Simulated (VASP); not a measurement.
# LaSbTe: how cutoff and mesh change the relaxed cell

How far does the relaxed cell of LaSbTe depend on cutoff and k mesh? The starting structure is a computed structure from the Materials Project. The first relaxation on each setting starts from this cell expanded by 3 % in volume.

Method: Kohn-Sham DFT with plane waves and PAW; PBEsol, in VASP 6.6.1.

## 1. The starting structure

It takes space group P4/nmm (No. 129, tetragonal). Conventional cell: a = 4.410 Å, b = 4.410 Å, c = 9.740 Å, α = 90.00°, β = 90.00°, γ = 90.00°. La has 5 Te at 3.25 to 3.41 Å and 4 Sb at 3.49 Å nearest. Nearest to Te lie 5 La at 3.25 to 3.41 Å. Sb has 4 Sb at 3.12 Å and 4 La at 3.49 Å nearest. Farther neighbours and most contacts between anions are not listed.

As a file:

```xyz
6
Lattice="4.4099 0.0000 0.0000 0.0000 4.4099 0.0000 0.0000 0.0000 9.7400" Properties=species:S:1:pos:R:3 pbc="T T T"
La    2.2049    0.0000    2.7046
La    0.0000    2.2049    7.0354
Te    2.2049    0.0000    6.1115
Te    0.0000    2.2049    3.6285
Sb    2.2049    2.2049    0.0000
Sb    0.0000    0.0000    0.0000
```

## 2. Reference relaxation

This run starts from the cell of an earlier relaxation, which isn't shown; the restart sets up the plane waves anew.

Contents of INCAR:

```
SYSTEM = LaSbTe
PREC = Accurate
ENCUT = 450
EDIFF = 1E-06
NELM = 100
ISMEAR = 0
SIGMA = 0.05
LREAL = .FALSE.
ALGO = Normal
GGA = PS
NBANDS = 28
LASPH = .TRUE.
LORBIT = 11
LWAVE = .FALSE.
LCHARG = .FALSE.
KPAR = 8
IBRION = 2
NSW = 50
ISIF = 3
EDIFFG = -0.006
```

Contents of POSCAR:

```
LaSbTe
1.0
    4.3582327645      0.0000000000      0.0000000000
    0.0000000000      4.3582327645      0.0000000000
    0.0000000000      0.0000000000      9.4829541093
La Te Sb
2 2 2
Direct
    0.5000000000      0.0000000000      0.2776689472
    0.0000000000      0.5000000000      0.7223310528
    0.5000000000      0.0000000000      0.6280598217
    0.0000000000      0.5000000000      0.3719401783
    0.5000000000      0.5000000000      0.0000000000
    0.0000000000      0.0000000000      0.0000000000
```

Contents of KPOINTS:

```
Automatic mesh
0
Gamma
6 6 4
0 0 0
```

Potentials, in the order of the species: La, Te and Sb (PBE family, release 64).

The run is started by

```bash
$ mpirun -np 8 vasp_std
```

Log:

```text
[banner, memory and clock lines left out]
running    8 mpi-ranks, on    1 nodes
 distrk:  each k-point on    1 cores,    8 groups
 distr:  one band on    1 cores,    1 groups

 POSCAR found type information on POSCAR LaTeSb
 POSCAR found :  3 types and       6 ions
|                                                                             |
|           W    W    AA    RRRRR   N    N  II  N    N   GGGG   !!!           |
|           W    W   A  A   R    R  NN   N  II  NN   N  G    G  !!!           |
|           W    W  A    A  R    R  N N  N  II  N N  N  G       !!!           |
|           W WW W  AAAAAA  RRRRR   N  N N  II  N  N N  G  GGG   !            |
|           WW  WW  A    A  R   R   N   NN  II  N   NN  G    G                |
|           W    W  A    A  R    R  N    N  II  N    N   GGGG   !!!           |
|                                                                             |
|     For optimal performance we recommend to set                             |
|       NCORE = 2 up to number-of-cores-per-socket                            |
|     NCORE specifies how many cores store one orbital (NPAR=cpu/NCORE).      |
|     This setting can greatly improve the performance of VASP for DFT.       |
|     The default, NCORE=1 might be grossly inefficient on modern             |
|     multi-core architectures or massively parallel machines. Do your        |
|     Unfortunately you need to use the default for GW and RPA                |
|     calculations (for HF NCORE is supported but not extensively tested      |
|     yet).                                                                   |
|                                                                             |

|                                                                             |
|               ----> ADVICE to this user running VASP <----                  |
|                                                                             |
|     You enforced a specific xc type in the INCAR file but a different       |
|     [... a line on the potential file left out ...]
|     I HOPE YOU KNOW WHAT YOU ARE DOING!                                     |
|                                                                             |

 LDA part: xc-table for (Slater+PW92), standard interpolation
 POSCAR, INCAR and KPOINTS ok, starting setup
 FFT: planning ... GRIDC
 FFT: planning ... GRID_SOFT
 FFT: planning ... GRID
 WAVECAR not read
 entering main loop
       N       E                     dE             d eps       ncg     rms          rms(c)
DAV:   1     0.418918778050E+03    0.41892E+03   -0.14182E+04  1680   0.160E+03
DAV:   2     0.522948342866E+02   -0.36662E+03   -0.35787E+03  2384   0.321E+02
DAV:   3    -0.276780602564E+02   -0.79973E+02   -0.78073E+02  2668   0.166E+02
DAV:   4    -0.343941249366E+02   -0.67161E+01   -0.66668E+01  3128   0.529E+01
DAV:   5    -0.349119509382E+02   -0.51783E+00   -0.51727E+00  2848   0.123E+01    0.649E+00
DAV:   6    -0.347167190990E+02    0.19523E+00   -0.18030E+00  3184   0.882E+00    0.376E+00
DAV:   7    -0.346732076927E+02    0.43511E-01   -0.46115E-01  2744   0.355E+00    0.959E-01
DAV:   8    -0.346742366049E+02   -0.10289E-02   -0.60795E-02  3032   0.185E+00    0.566E-01
DAV:   9    -0.346744743425E+02   -0.23774E-03   -0.90989E-03  2928   0.548E-01    0.173E-01
DAV:  10    -0.346748206663E+02   -0.34632E-03   -0.16205E-03  3072   0.253E-01    0.706E-02
DAV:  11    -0.346749054220E+02   -0.84756E-04   -0.26887E-04  3272   0.965E-02    0.447E-02
DAV:  12    -0.346749926168E+02   -0.87195E-04   -0.29618E-04  2880   0.914E-02    0.154E-02
DAV:  13    -0.346750053306E+02   -0.12714E-04   -0.69962E-05  3312   0.408E-02    0.129E-02
DAV:  14    -0.346750106498E+02   -0.53192E-05   -0.27095E-05  3128   0.300E-02    0.572E-03
DAV:  15    -0.346750113413E+02   -0.69147E-06   -0.88393E-06  2768   0.145E-02
   1 F= -.34675011E+02 E0= -.34674530E+02  d E =-.346750E+02
 curvature:   0.00 expect dE= 0.000E+00 dE for cont linesearch  0.000E+00
 trial: gam= 0.00000 g(F)=  0.326E-05 g(S)=  0.936E-06 ort = 0.000E+00 (trialstep = 0.100E+01)
 search vector abs. value=  0.420E-05
 reached required accuracy - stopping structural energy minimisation
```

Wall time 16 s (8 MPI ranks of Intel Xeon 6975P-C (Granite Rapids), shared host); peak memory 2.9 GiB; 2 min of CPU time.

The logs omit lines about the potential files and the build; timing stands in the text.

Parts of OUTCAR (step 2):

```text
ion  position               nearest neighbor table
   1  0.500  0.000  0.278-   4 3.21   4 3.21   4 3.21   4 3.21   3 3.32   5 3.42   6 3.42   6 3.42
                             5 3.42
   2  0.000  0.500  0.722-   3 3.21   3 3.21   3 3.21   3 3.21   4 3.32   6 3.42   6 3.42   5 3.42
                             5 3.42
   3  0.500  0.000  0.628-   2 3.21   2 3.21   2 3.21   2 3.21   1 3.32
   4  0.000  0.500  0.372-   1 3.21   1 3.21   1 3.21   1 3.21   2 3.32
   5  0.500  0.500  0.000-   6 3.08   6 3.08   6 3.08   6 3.08   2 3.42   2 3.42   1 3.42   1 3.42

  LATTYP: Found a simple tetragonal cell.
 ALAT       =     4.3582327645
 C/A-ratio  =     2.1758714189

 Subroutine GETGRP returns: Found 16 space group operations
 (whereof  8 operations were pure point group operations)

The static configuration has the point symmetry D_2d.
 The point group associated with its full space group is D_4h.

 Found     30 irreducible k-points:

   k-points           NKPTS =     30   k-points in BZ     NKDIM =     30   number of bands    NBANDS=     28

   dimension x,y,z NGX =    30 NGY =   30 NGZ =   70
   dimension x,y,z NGXF=    60 NGYF=   60 NGZF=  140

   ENCUT  =  450.0 eV  33.07 Ry    5.75 a.u.   7.54  7.54 16.40*2*pi/ulx,y,z

   NELECT =      44.0000    total number of electrons

 k-points in reciprocal lattice and weights: Automatic mesh
   0.00000000  0.00000000  0.00000000       0.007
   0.16666667  0.00000000  0.00000000       0.028
   0.33333333  0.00000000  0.00000000       0.028
   0.50000000  0.00000000  0.00000000       0.014
   0.16666667  0.16666667  0.00000000       0.028
   0.33333333  0.16666667  0.00000000       0.056
   0.50000000  0.16666667  0.00000000       0.028
   0.33333333  0.33333333  0.00000000       0.028
   0.50000000  0.33333333  0.00000000       0.028
[...]
0.50000000  0.33333333  0.50000000       0.028
   0.50000000  0.50000000  0.50000000       0.007

 average (electrostatic) potential at core
       1 -96.0395       2 -96.0395       3 -85.6894       4 -85.6894       5 -84.4715
       6 -84.4715

 E-fermi :   7.7108

 k-point     1 :       0.0000    0.0000    0.0000
  band No.  band energies     occupation
    ...
     17       5.9279      2.00000
     18       5.9279      2.00000
     19       6.7877      2.00000
     20       7.1729      2.00000
     21       7.1729      2.00000
     22       7.7801      0.05001
     23       7.8604      0.00002
     24       9.3335      0.00000
     25       9.6406      0.00000
     26       9.7806      0.00000
    ...

 k-point     2 :       0.1667    0.0000    0.0000
  band No.  band energies     occupation
    ...
     17       5.7366      2.00000
     18       5.7752      2.00000
     19       6.0940      2.00000
     20       6.6750      2.00000
     21       7.1623      2.00000
     22       7.7775      0.05921
     23       8.5321      0.00000
     24       9.2755      0.00000
     25       9.4829      0.00000
     26       9.4964      0.00000
    ...

 k-point     3 :       0.3333    0.0000    0.0000
  band No.  band energies     occupation
    ...
     18       5.7280      2.00000
     19       5.9234      2.00000
     20       6.3768      2.00000
     21       6.9490      2.00000
     22       7.3482      2.00000
     23       8.3049      0.00000
     24       8.8378      0.00000
     25       9.4998      0.00000
     26       9.5698      0.00000
     27       9.8066      0.00000
    ...

  Total        0.0024197      0.0024197     -0.0102346      0.0000000      0.0000000     -0.0000000
  in kB        0.0215231      0.0215231     -0.0910367      0.0000000      0.0000000     -0.0000000
  external PRESSURE =      -0.0159968 kB  Pullay stress =       0.0000000 kB

  energy-cutoff  :      450.00
  volume of cell :      180.12
      direct lattice vectors                 reciprocal lattice vectors
     4.358232765  0.000000000  0.000000000     0.229450801  0.000000000  0.000000000
     0.000000000  4.358232765  0.000000000     0.000000000  0.229450801  0.000000000
     0.000000000  0.000000000  9.482954109     0.000000000  0.000000000  0.105452372

 POSITION                                       TOTAL-FORCE (eV/Angst)
 -----------------------------------------------------------------------------------
      2.17912      0.00000      2.63312        -0.000000      0.000000     -0.005566
      0.00000      2.17912      6.84983         0.000000      0.000000      0.005566
      2.17912      0.00000      5.95586         0.000000      0.000000      0.001673
      0.00000      2.17912      3.52709         0.000000     -0.000000     -0.001673
      2.17912      2.17912      0.00000         0.000000     -0.000000      0.000000
      0.00000      0.00000      0.00000         0.000000      0.000000      0.000000
 -----------------------------------------------------------------------------------
    total drift:                                0.000000      0.000000      0.000000

  FREE ENERGIE OF THE ION-ELECTRON SYSTEM (eV)
  ---------------------------------------------------
  free  energy   TOTEN  =       -34.6750113413 eV

  energy  without entropy=      -34.6740491451  energy(sigma->0) =      -34.67453024

 reached required accuracy - stopping structural energy minimisation

 total charge
# of ion       s       p       d       f       tot
--------------------------------------------------
    1        2.026   5.630   0.706   0.153   8.515
    2        2.026   5.630   0.706   0.153   8.515
    3        1.352   2.106   0.018   0.000   3.476
    4        1.352   2.106   0.018   0.000   3.476
    5        1.177   1.222   0.030   0.000   2.429
    6        1.177   1.222   0.030   0.000   2.429
--------------------------------------------------
tot          9.110  17.916   1.509   0.306  28.841

[... 3 further parts left out ...]
```

CONTCAR:

```
LaSbTe
   1.00000000000000
     4.3582327645000003    0.0000000000000000    0.0000000000000000
     0.0000000000000000    4.3582327645000003    0.0000000000000000
     0.0000000000000000    0.0000000000000000    9.4829541092999996
  La              Te              Sb
     2     2     2
Direct
     0.5000000000000000    0.0000000000000000    0.2776689471999987
     0.0000000000000000    0.5000000000000000    0.7223310528000013
     0.5000000000000000    0.0000000000000000    0.6280598216999991
     0.0000000000000000    0.5000000000000000    0.3719401783000009
     0.5000000000000000    0.5000000000000000    0.0000000000000000
     0.0000000000000000    0.0000000000000000    0.0000000000000000
```

The run shows no gap at this level; if that holds and bands cross the Fermi level widely, this k-mesh is coarse for it. The PAW data sets were made with PBE, which is usual practice but a small mismatch for other functionals. The run keeps the 16 symmetry operations of its start, so it cannot find a distortion of lower symmetry.

The reference relaxation ends at 30.020 Å³ an atom.

## 3. Relaxation with a cutoff of 220 eV

Against step 2 the input has ENCUT = 220. This run starts from the cell of an earlier relaxation, which isn't shown; the restart sets up the plane waves anew.

INCAR: that of step 2 with these lines changed.

```diff
@@ -2,3 +2,3 @@
 PREC = Accurate
-ENCUT = 450
+ENCUT = 220
 EDIFF = 1E-06
```

Contents of POSCAR:

```
LaSbTe
1.0
    4.3569627125      0.0000000000      0.0000000000
    0.0000000000      4.3569627125      0.0000000000
    0.0000000000      0.0000000000      9.4782623380
La Te Sb
2 2 2
Direct
    0.5000000000      0.0000000000      0.2776557246
    0.0000000000      0.5000000000      0.7223442754
    0.5000000000      0.0000000000      0.6280281809
    0.0000000000      0.5000000000      0.3719718191
    0.5000000000      0.5000000000      0.0000000000
    0.0000000000      0.0000000000      0.0000000000
```

KPOINTS is that of step 2.

The run is started by

```bash
$ mpirun -np 8 vasp_std
```

Log:

```text
[banner, memory and clock lines left out]
running    8 mpi-ranks, on    1 nodes
[...]
[... a notice as in an earlier step ...]

 [... a notice as in an earlier step ...]

 LDA part: xc-table for (Slater+PW92), standard interpolation
 POSCAR, INCAR and KPOINTS ok, starting setup
[...]
entering main loop
       N       E                     dE             d eps       ncg     rms          rms(c)
DAV:   1     0.337709962607E+03    0.33771E+03   -0.94219E+03  1680   0.817E+02
DAV:   2     0.351482576903E+02   -0.30256E+03   -0.29666E+03  2280   0.266E+02
DAV:   3    -0.297534767681E+02   -0.64902E+02   -0.63437E+02  2508   0.122E+02
DAV:   4    -0.346648672094E+02   -0.49114E+01   -0.48736E+01  3136   0.366E+01
[...]
DAV:  11    -0.346826405082E+02   -0.79894E-05   -0.90981E-05  3192   0.517E-02    0.212E-02
DAV:  12    -0.346826438782E+02   -0.33700E-05   -0.14549E-05  2704   0.254E-02    0.311E-03
DAV:  13    -0.346826435241E+02    0.35406E-06   -0.17639E-06  1872   0.112E-02
   1 F= -.34682644E+02 E0= -.34682162E+02  d E =-.346826E+02
[...]
N       E                     dE             d eps       ncg     rms          rms(c)
DAV:   1    -0.346826947359E+02   -0.50858E-04   -0.18727E-03  2640   0.329E-01    0.344E-02
DAV:   2    -0.346826598998E+02    0.34836E-04   -0.15835E-04  2824   0.102E-01    0.160E-02
DAV:   3    -0.346826484323E+02    0.11468E-04   -0.35733E-05  2800   0.456E-02    0.386E-03
DAV:   4    -0.346826485285E+02   -0.96281E-07   -0.21513E-06  1936   0.907E-03
   2 F= -.34682649E+02 E0= -.34682166E+02  d E =-.500441E-05
 trial-energy change:   -0.000005  1 .order   -0.000008   -0.000016    0.000001
 step:   0.9654(harm=  0.9654)  dis= 0.00020  next Energy=   -34.682651 (dE=-0.788E-05)
 reached required accuracy - stopping structural energy minimisation
```

The job ended after 7.8 s (8 MPI ranks; peak memory 1.6 GiB; 58 s of CPU time).

Parts of OUTCAR (step 3):

```text
  Total        0.0136489      0.0136489     -0.0027729      0.0000000      0.0000000     -0.0000000
  in kB        0.1216007      0.1216007     -0.0247045      0.0000000      0.0000000     -0.0000000
  external PRESSURE =       0.0728323 kB  Pullay stress =       0.0000000 kB

 POSITION                                       TOTAL-FORCE (eV/Angst)
 -----------------------------------------------------------------------------------
      2.17824      4.35649      2.63070        -0.000000      0.000000     -0.002636
      4.35649      2.17824      6.84474         0.000000     -0.000000      0.002636
      2.17824      4.35649      5.95095         0.000000      0.000000      0.002264
      4.35649      2.17824      3.52449        -0.000000     -0.000000     -0.002264
      2.17824      2.17824     -0.00000         0.000000      0.000000     -0.000000
      4.35649      0.00000     -0.00000         0.000000     -0.000000     -0.000000
 -----------------------------------------------------------------------------------
    total drift:                               -0.000000     -0.000000     -0.000000

  FREE ENERGIE OF THE ION-ELECTRON SYSTEM (eV)
  ---------------------------------------------------
  free  energy   TOTEN  =       -34.6826485285 eV

  energy  without entropy=      -34.6816841952  energy(sigma->0) =      -34.68216636

[... 2 parts as in an earlier step ...]

[... 2 further parts left out ...]
[key lines of the parts left out:]
E-fermi :   7.7316
```

With a cutoff of 220 eV the cell ends at 29.972 Å³ an atom, -0.16 % from the reference.

## 4. Relaxation with a 4×4×2 mesh

Against step 2 the input has a 4×4×2 mesh (also changed: KPAR and NCORE). This run starts from the cell of an earlier relaxation, which isn't shown; the restart sets up the plane waves anew.

INCAR: that of step 3 with these lines changed.

```diff
@@ -2,3 +2,3 @@
 PREC = Accurate
-ENCUT = 220
+ENCUT = 450
 EDIFF = 1E-06
@@ -15,3 +15,4 @@
 LCHARG = .FALSE.
-KPAR = 8
+KPAR = 4
+NCORE = 2
 IBRION = 2
```

Contents of POSCAR:

```
LaSbTe
1.0
    4.3747367292      0.0000000000      0.0000000000
    0.0000000000      4.3747367292      0.0000000000
    0.0000000000      0.0000000000      9.3679473688
La Te Sb
2 2 2
Direct
    0.5000000000      0.0000000000      0.2748172986
    0.0000000000      0.5000000000      0.7251827014
    0.5000000000      0.0000000000      0.6309586776
    0.0000000000      0.5000000000      0.3690413224
    0.5000000000      0.5000000000      0.0000000000
    0.0000000000      0.0000000000      0.0000000000
```

Contents of KPOINTS:

```
Automatic mesh
0
Gamma
4 4 2
0 0 0
```

The run is started by

```bash
$ mpirun -np 8 vasp_std
```

Log:

```text
[banner, memory and clock lines left out]
running    8 mpi-ranks, on    1 nodes
[...]
[... a notice as in an earlier step ...]

 LDA part: xc-table for (Slater+PW92), standard interpolation
 POSCAR, INCAR and KPOINTS ok, starting setup
[...]
entering main loop
       N       E                     dE             d eps       ncg     rms          rms(c)
DAV:   1     0.418146467702E+03    0.41815E+03   -0.14270E+04   672   0.163E+03
DAV:   2     0.524449282394E+02   -0.36570E+03   -0.35712E+03   944   0.324E+02
DAV:   3    -0.276726804732E+02   -0.80118E+02   -0.78054E+02  1048   0.164E+02
DAV:   4    -0.343216006484E+02   -0.66489E+01   -0.65718E+01  1240   0.533E+01
[...]
DAV:  13    -0.346691254730E+02   -0.19366E-04   -0.14793E-04  1320   0.597E-02    0.666E-03
DAV:  14    -0.346691272544E+02   -0.17815E-05   -0.14277E-05  1272   0.177E-02    0.512E-03
DAV:  15    -0.346691274455E+02   -0.19105E-06   -0.33427E-06   968   0.107E-02
   1 F= -.34669127E+02 E0= -.34667494E+02  d E =-.346691E+02
[...]
reached required accuracy - stopping structural energy minimisation
```

It took 7 s on 8 MPI ranks; peak memory 1.6 GiB.

From OUTCAR (step 4):

```text
  Total        0.0320718      0.0320718     -0.0108061      0.0000000      0.0000000      0.0000000
  in kB        0.2866063      0.2866063     -0.0965675      0.0000000      0.0000000      0.0000000
  external PRESSURE =       0.1588817 kB  Pullay stress =       0.0000000 kB

 POSITION                                       TOTAL-FORCE (eV/Angst)
 -----------------------------------------------------------------------------------
      2.18737      0.00000      2.57447         0.000000     -0.000000      0.001091
      0.00000      2.18737      6.79347         0.000000      0.000000     -0.001091
      2.18737      0.00000      5.91079        -0.000000      0.000000     -0.002719
      0.00000      2.18737      3.45716         0.000000      0.000000      0.002719
      2.18737      2.18737      0.00000         0.000000      0.000000     -0.000000
      0.00000      0.00000      0.00000         0.000000     -0.000000     -0.000000
 -----------------------------------------------------------------------------------
    total drift:                                0.000000      0.000000     -0.000000

  FREE ENERGIE OF THE ION-ELECTRON SYSTEM (eV)
  ---------------------------------------------------
  free  energy   TOTEN  =       -34.6691274455 eV

  energy  without entropy=      -34.6658612783  energy(sigma->0) =      -34.66749436

[... 1 part as in an earlier step ...]

[... 3 further parts left out ...]
[key lines of the parts left out:]
E-fermi :   7.6912
```

With a 4×4×2 mesh the cell ends at 29.881 Å³ an atom, -0.46 % from the reference, a by +0.4 % and c by -1.2 %.

(Part 1 of 2 ends here.)

[Lines on the potential files, build, host, timing and source positions are cut from VASP's logs without a mark.]

[Logs are printed without paths, hosts, clocks, repeated set-up lines and the standing remarks that a program may print on its own settings, such as how far it seeks lower states.]

[Hosts, paths, dates, database ids (printed as entryN), source tags and the programs' standing remarks are cut or masked in the printed files.]
